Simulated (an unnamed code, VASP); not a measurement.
# Ni3Pt in two plane-wave programs, part 2 of 2

One calculation is typed for both programs; each brings its own data sets. How far apart do they land? The cell is taken from a series of runs on this material, whose earlier steps may have relaxed, scaled, displaced or heated it; both programs get it as it stands.

VASP 6.6.1 and the unnamed code.

So far: The structure; the unnamed code: single point, PBEsol, pair 1; VASP: single point, PBEsol, pair 1; Differences.

## Step 5: unnamed code: single point, PBEsol, pair 2

Level of this step: the unnamed code beside VASP: Kohn-Sham DFT, plane waves, PBEsol (unnamed code).

With cell and atoms fixed, the geometry can't cause a difference; cores, projectors, grids and the points listed under the comparison can.

The cell is taken from a series of runs on this material, whose earlier steps may have relaxed, scaled, displaced or heated it; both programs get it as it stands.

File input.yaml:

```yaml
crystal:
  lattice:
    - [3.674225, 0.0, 0.0]
    - [0.0, 3.674225, 0.0]
    - [0.0, 0.0, 3.527256]
  atoms:
    - { symbol: Ni, position: [0.5, 0.0, 0.5], spin: 1.0 }
    - { symbol: Ni, position: [0.0, 0.5, 0.5], spin: 1.0 }
    - { symbol: Ni, position: [0.5, 0.5, 0.0], spin: 1.0 }
    - { symbol: Pt, position: [0.0, 0.0, 0.0] }
magnetization:
  spin_polarized: true
kpoints:
  mp_grid: { grid: [11, 11, 12] }
hamiltonian:
  xc: pbesol
  pseudopotentials: { kind: paw, paw: { folder: soft_1 }, xc_functional: pbe }
scf:
  occupations: { method: fermi_dirac, width: 0.05 }
  max_iter: 120
  convergence: { dr2_threshold: 1.0e-08 }
  lower_state_search: "off"
```

Launch:

```
$ dft run input.yaml --threads 2 --pin off --max-ram 5632MiB --backend cpu --events-out ev --progress --plain --runs-dir out
```

Numbers of over 12 decimals in the logs are rounded to 6 here.

The log of the run:

```text
[...]
Crystal: 4 atoms, lattice volume = 47.618 Å³
Basis set: ecut = 420 eV, 939 PW (Γ)
Bands: 45, of which v1, the nominal top of the filled ones, is band 36 counted from 1 (35 counted from 0)
Symmetry: 16 space group operations
[...]
k-points: 147 of 1452
[...]
Starting moments: Σ|m| = 3 μB on 3 of 4 sites
[...]
Absolute magnetization: 2.5803 μB (∫|ρ↑−ρ↓|, with the PAW one-centre terms)
[...]
Per-site moments (μB) at R_I (Å): [(0.691366, 1.050488), (0.691366, 1.050488), (0.725873, 1.050488), (0.330567, 1.050488)]
Free energy (F): -29800.573556 eV
[...]
Internal energy: -29800.518601 eV  (E = F + TS)
E sigma→0 (E₀):  -29800.546079 eV
Entropy (-TS):   -0.054956 eV (-13.739 meV/atom)
Fermi energy:    19.555915 eV
[...]
[key lines of the parts left out:]
SCF converged after 20 iterations
Magnetization: 2.3388 μB (37.1694 up, 34.8306 down)
```

Elapsed: 34 s, on 2 threads of Arm Neoverse V1, shared host; peak memory 0.61 GiB.

## Step 6: VASP: single point, PBEsol, pair 2

The same cell, functional, mesh and smearing now go to VASP, with its own data sets.

File INCAR:

```
SYSTEM = Ni3Pt
PREC = Accurate
ENCUT = 520
EDIFF = 1E-06
NELM = 200
ISMEAR = -1
SIGMA = 0.05
LREAL = .FALSE.
ALGO = Normal
GGA = PS
NBANDS = 30
ISPIN = 2
MAGMOM = 0.69 0.69 0.73 0.33
LASPH = .TRUE.
LMAXMIX = 4
LORBIT = 11
LWAVE = .FALSE.
LCHARG = .FALSE.
ISIF = 2
GGA_COMPAT = .FALSE.
KPAR = 2
```

File POSCAR:

```
Ni3Pt
1.0
    3.6742250000      0.0000000000      0.0000000000
    0.0000000000      3.6742250000      0.0000000000
    0.0000000000      0.0000000000      3.5272560000
Ni Pt
3 1
Direct
    0.5000000000      0.0000000000      0.5000000000
    0.0000000000      0.5000000000      0.5000000000
    0.5000000000      0.5000000000      0.0000000000
    0.0000000000      0.0000000000      0.0000000000
```

File KPOINTS:

```
Automatic mesh
0
Gamma
11 11 12
0 0 0
```

PAW data sets: Ni and Pt (PBE family, release 64).

Launch:

```
$ mpirun -np 2 vasp_std
```

The log of the run:

```text
[banner, memory and clock lines left out]
running    2 mpi-ranks, on    1 nodes
[...]
[... a notice as in an earlier step ...]

 LDA part: xc-table for (Slater+PW92), standard interpolation
 POSCAR, INCAR and KPOINTS ok, starting setup
[...]
entering main loop
       N       E                     dE             d eps       ncg     rms          rms(c)
DAV:   1     0.276626796760E+03    0.27663E+03   -0.17970E+04 18184   0.176E+03
DAV:   2    -0.101487439024E+02   -0.28678E+03   -0.26903E+03 17814   0.350E+02
DAV:   3    -0.292566497891E+02   -0.19108E+02   -0.18270E+02 19590   0.109E+02
DAV:   4    -0.295770533161E+02   -0.32040E+00   -0.31999E+00 20166   0.138E+01
[...]
DAV:  15    -0.256329331968E+02   -0.26714E-05   -0.10014E-05 20072   0.331E-02    0.186E-02
DAV:  16    -0.256329316547E+02    0.15421E-05   -0.16182E-06 11660   0.288E-02    0.700E-03
DAV:  17    -0.256329313846E+02    0.27011E-06   -0.12223E-06 10904   0.138E-02
   1 F= -.25632931E+02 E0= -.25605048E+02  d E =-.557661E-01  mag=     2.3041
```

OUTCAR, selected parts (step 6):

```text
  Total       -1.8170580     -1.8170580     -0.5158339      0.0000000      0.0000000      0.0000000
  in kB      -61.1379525    -61.1379525    -17.3560930      0.0000000      0.0000000      0.0000000
  external PRESSURE =     -46.5439993 kB  Pullay stress =       0.0000000 kB

 POSITION                                       TOTAL-FORCE (eV/Angst)
 -----------------------------------------------------------------------------------
      1.83711      0.00000      1.76363         0.000000      0.000000      0.000000
      0.00000      1.83711      1.76363         0.000000      0.000000      0.000000
      1.83711      1.83711      0.00000         0.000000      0.000000      0.000000
      0.00000      0.00000      0.00000         0.000000      0.000000      0.000000
 -----------------------------------------------------------------------------------
    total drift:                                0.000000      0.000000      0.000000

  FREE ENERGIE OF THE ION-ELECTRON SYSTEM (eV)
  ---------------------------------------------------
  free  energy   TOTEN  =       -25.6329313846 eV

  energy  without entropy=      -25.5771652853  energy(sigma->0) =      -25.60504833

 magnetization (x)
# of ion       s       p       d       tot
------------------------------------------
    1       -0.003  -0.015   0.676   0.658
    2       -0.003  -0.015   0.676   0.658
    3       -0.005  -0.016   0.715   0.695
    4       -0.006  -0.027   0.350   0.317
--------------------------------------------------
tot         -0.017  -0.072   2.417   2.328

[... 3 further parts left out ...]
[key lines of the parts left out:]
E-fermi :   9.8364
```

The run ends at a pressure of -4.65 GPa.

## Step 7: Comparison

What differs besides the data sets and the points named for the pairs above, as far as they apply: the data sets hold 72 valence electrons in the unnamed code (on its PAW soft_1 files) and 40 in VASP. Total energies have different zeros and are not compared.

Compared:

| quantity | unnamed code | VASP | difference |
| --- | --- | --- | --- |
| total moment (μB) | 2.34 | 2.30 | +0.03 |
| moment on Ni3 (μB) | 0.73 | 0.69 | +0.03 |
| moment on Ni1 (μB) | 0.69 | 0.66 | +0.03 |
| moment on Ni2 (μB) | 0.69 | 0.66 | +0.03 |
| moment on Pt4 (μB) | 0.33 | 0.32 | +0.01 |

## Step 8: unnamed code: single point, PBEsol, pair 3

With cell and atoms fixed, the geometry can't cause a difference; cores, projectors, grids and the points listed under the comparison can.

The cell is taken from a series of runs on this material, whose earlier steps may have relaxed, scaled, displaced or heated it; both programs get it as it stands.

Changes to input.yaml since step 5:

```diff
@@ -2,5 +2,5 @@
   lattice:
-    - [3.674225, 0.0, 0.0]
-    - [0.0, 3.674225, 0.0]
-    - [0.0, 0.0, 3.527256]
+    - [3.726721, 0.0, 0.0]
+    - [0.0, 3.726721, 0.0]
+    - [0.0, 0.0, 3.428583]
   atoms:
```

Launch:

```
$ dft run input.yaml --threads 2 --pin off --max-ram 5632MiB --backend cpu --events-out ev --progress --plain --runs-dir out
```

The log of the run:

```text
[...]
Crystal: 4 atoms, lattice volume = 47.618 Å³
Basis set: ecut = 420 eV, 939 PW (Γ)
Bands: 45, of which v1, the nominal top of the filled ones, is band 36 counted from 1 (35 counted from 0)
Symmetry: 16 space group operations
[...]
k-points: 147 of 1452
[...]
Starting moments: Σ|m| = 3 μB on 3 of 4 sites
[...]
Absolute magnetization: 2.4906 μB (∫|ρ↑−ρ↓|, with the PAW one-centre terms)
[...]
Per-site moments (μB) at R_I (Å): [(0.657767, 1.044441), (0.657767, 1.044441), (0.730356, 1.044441), (0.312457, 1.044441)]
Free energy (F): -29800.518027 eV
[...]
Internal energy: -29800.462728 eV  (E = F + TS)
E sigma→0 (E₀):  -29800.490378 eV
Entropy (-TS):   -0.055298 eV (-13.825 meV/atom)
Fermi energy:    19.545609 eV
[...]
[key lines of the parts left out:]
SCF converged after 25 iterations
Magnetization: 2.2622 μB (37.1311 up, 34.8689 down)
```

Wall time 54 s (2 threads of Arm Neoverse V1, shared host); peak memory 0.61 GiB.

## Step 9: VASP: single point, PBEsol, pair 3

The same cell, functional, mesh and smearing now go to VASP, with its own data sets.

Changes to INCAR since step 6:

```diff
@@ -12,3 +12,3 @@
 ISPIN = 2
-MAGMOM = 0.69 0.69 0.73 0.33
+MAGMOM = 0.66 0.66 0.73 0.31
 LASPH = .TRUE.
```

File POSCAR:

```
Ni3Pt
1.0
    3.7267210000      0.0000000000      0.0000000000
    0.0000000000      3.7267210000      0.0000000000
    0.0000000000      0.0000000000      3.4285830000
Ni Pt
3 1
Direct
    0.5000000000      0.0000000000      0.5000000000
    0.0000000000      0.5000000000      0.5000000000
    0.5000000000      0.5000000000      0.0000000000
    0.0000000000      0.0000000000      0.0000000000
```

KPOINTS is that of step 6.

Launch:

```
$ mpirun -np 2 vasp_std
```

The log of the run:

```text
[... set-up lines as in an earlier step ...]
 entering main loop
       N       E                     dE             d eps       ncg     rms          rms(c)
DAV:   1     0.275155640022E+03    0.27516E+03   -0.17914E+04 18224   0.176E+03
DAV:   2    -0.103729155437E+02   -0.28553E+03   -0.26768E+03 17772   0.348E+02
DAV:   3    -0.291790826185E+02   -0.18806E+02   -0.17992E+02 19610   0.108E+02
DAV:   4    -0.294958063621E+02   -0.31672E+00   -0.31627E+00 20272   0.137E+01
[...]
DAV:  14    -0.255791811305E+02   -0.20873E-04   -0.11456E-04 20874   0.160E-01    0.345E-02
DAV:  15    -0.255791797077E+02    0.14228E-05   -0.11273E-05 22846   0.427E-02    0.172E-02
DAV:  16    -0.255791793426E+02    0.36511E-06   -0.17854E-06 11314   0.241E-02
   1 F= -.25579179E+02 E0= -.25551280E+02  d E =-.557992E-01  mag=     2.2253
```

OUTCAR, selected parts (step 9):

```text
  Total       -2.1502469     -2.1502469      0.2751685      0.0000000      0.0000000      0.0000000
  in kB      -72.3486582    -72.3486582      9.2585053      0.0000000      0.0000000      0.0000000
  external PRESSURE =     -45.1462704 kB  Pullay stress =       0.0000000 kB

 POSITION                                       TOTAL-FORCE (eV/Angst)
 -----------------------------------------------------------------------------------
      1.86336      0.00000      1.71429         0.000000      0.000000      0.000000
      0.00000      1.86336      1.71429         0.000000      0.000000      0.000000
      1.86336      1.86336      0.00000         0.000000      0.000000      0.000000
      0.00000      0.00000      0.00000         0.000000      0.000000      0.000000
 -----------------------------------------------------------------------------------
    total drift:                                0.000000      0.000000      0.000000

  FREE ENERGIE OF THE ION-ELECTRON SYSTEM (eV)
  ---------------------------------------------------
  free  energy   TOTEN  =       -25.5791793426 eV

  energy  without entropy=      -25.5233801260  energy(sigma->0) =      -25.55127973

 magnetization (x)
# of ion       s       p       d       tot
------------------------------------------
    1       -0.003  -0.014   0.641   0.625
    2       -0.003  -0.014   0.641   0.625
    3       -0.005  -0.015   0.719   0.699
    4       -0.005  -0.026   0.331   0.300
--------------------------------------------------
tot         -0.016  -0.068   2.332   2.248

[... 1 part as in an earlier step ...]

[... 2 further parts left out ...]
[key lines of the parts left out:]
E-fermi :   9.8276
```

The run ends at a pressure of -4.51 GPa.

## Step 10: Comparison

What differs besides the data sets and the points named for the pairs above, as far as they apply: the data sets hold 72 valence electrons in the unnamed code (on its PAW soft_1 files) and 40 in VASP. Total energies have different zeros and are not compared.

The two programs side by side:

| quantity | unnamed code | VASP | difference |
| --- | --- | --- | --- |
| total moment (μB) | 2.26 | 2.23 | +0.04 |
| moment on Ni3 (μB) | 0.73 | 0.70 | +0.03 |
| moment on Ni1 (μB) | 0.66 | 0.62 | +0.03 |
| moment on Ni2 (μB) | 0.66 | 0.62 | +0.03 |
| moment on Pt4 (μB) | 0.31 | 0.30 | +0.01 |

## Step 11: Results

```
difference in total moment (single point, PBEsol, pair 1) : 0.053 μB
difference in total moment (single point, PBEsol, pair 2) : 0.035 μB
difference in total moment (single point, PBEsol, pair 3) : 0.037 μB
```

**Reading.** The difference in total moment is 0.053 μB (single point, PBEsol, pair 1). The data sets hold unlike numbers of valence electrons (72 in the unnamed code and 40 in VASP), so part of the differences may come from the potentials. 3 further pairs of this series are not shown here. Such differences can come from data sets, numerical settings and the points named under the comparisons, not from the functional's error against experiment.

[Lines on the potential files, build, host, timing and source positions are cut from VASP's logs without a mark.]

[Logs are printed without paths, hosts, clocks, repeated set-up lines and the standing remarks that a program may print on its own settings, such as how far it seeks lower states.]

[Hosts, paths, dates, database ids (printed as entryN), source tags and the programs' standing remarks are cut or masked in the printed files.]

[VASP runs that did not converge can be left out without a line of their own.]
